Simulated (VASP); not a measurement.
Input of a VASP 6.6.1 run:

INCAR

```
SYSTEM = W
PREC     = Accurate       ! precision mode
ENCUT    = 520            ! plane-wave cutoff, eV
EDIFF    = 1E-7           ! SCF threshold, eV
ISMEAR   = 0              ! smearing method
SIGMA    = 0.1            ! smearing width, eV
LREAL    = .False.        ! projectors in reciprocal space
LASPH    = .True.         ! aspherical terms in the spheres
NELM     = 80             ! most SCF steps
ALGO     = Normal         ! electronic algorithm
ISIF     = 2              ! what is computed and relaxed
LWAVE    = .False.        ! write WAVECAR
LCHARG   = .False.        ! write CHGCAR
GGA      = PE             ! functional
NBANDS   = 13             ! bands
```

File KPOINTS:

```
Automatic mesh
0
Gamma
  18 18 18
  0 0 0
```

File POSCAR:

```
W                                       
1.0
   -1.5433567667      1.5433567667      1.5433567667
    1.5433567667     -1.5433567667      1.5433567667
    1.5433567667      1.5433567667     -1.5433567667
  W             
     1
Direct
     0.0000000000000000    0.0000000000000000    0.0000000000000000
```

Potentials or basis: VASP PAW PBE potentials, release 64 (W_sv).

Launch:

```bash
$ cat potpaw_PBE.64/W_sv/POTCAR > POTCAR
$ mpirun -np 1 vasp_std > vasp.out
```

Task: What does it give for the band gap on the k mesh?

Result: None (metal or under the smearing width).

Task: Predict the pressure.

Result: 35.3 GPa.

Caveat: the pressure on the cell as given is tens of GPa. The run has no spin-orbit coupling, so splittings on W are missing.

Timing: the PBE single point behind this took 18 s (wall time) on one MPI rank of Intel Xeon Platinum 8488C (Sapphire Rapids). The host was shared with other jobs, which can slow a run.
